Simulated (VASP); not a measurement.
A run of VASP 6.6.1:

Contents of INCAR:

```
SYSTEM = ZrHg
PREC = Accurate ; ENCUT = 520
EDIFF = 1E-6 ; ISMEAR = 0
SIGMA = 0.1 ; LREAL = .False.
LASPH = .True. ; NELM = 100
ALGO = Fast ; ISIF = 2
LWAVE = .False. ; LCHARG = .False.
GGA = PE ; NBANDS = 19
```

KPOINTS

```
Automatic mesh
0
Gamma
  4 4 4
  0 0 0
```

POSCAR

```
ZrHg
1.0
    3.1470000000      0.0000000000      0.0000000000
    0.0000000000      3.1470000000      0.0000000000
    0.0000000000      0.0000000000      4.1700000000
Zr Hg
1 1
Direct
    0.5000000000      0.5000000000      0.5000000000
    0.0000000000      0.0000000000      0.0000000000
```

Potentials or basis: VASP PAW PBE potentials, release 64 (Zr_sv, Hg).

Command:

```bash
$ cat potpaw_PBE.64/Zr_sv/POTCAR potpaw_PBE.64/Hg/POTCAR > POTCAR
$ mpirun -np 1 vasp_std > vasp.out
```

Hardware: 1 thread of Intel(R) Xeon(R) 6975P-C (Granite Rapids) (shared host).

**Question.** How long does it take, and how much memory?

**Answer.** Wall time 7.8 s on 1 thread of Intel(R) Xeon(R) 6975P-C (Granite Rapids) (shared host), peak memory 0.14 GiB. Counts: scf iterations 16, k points 18.
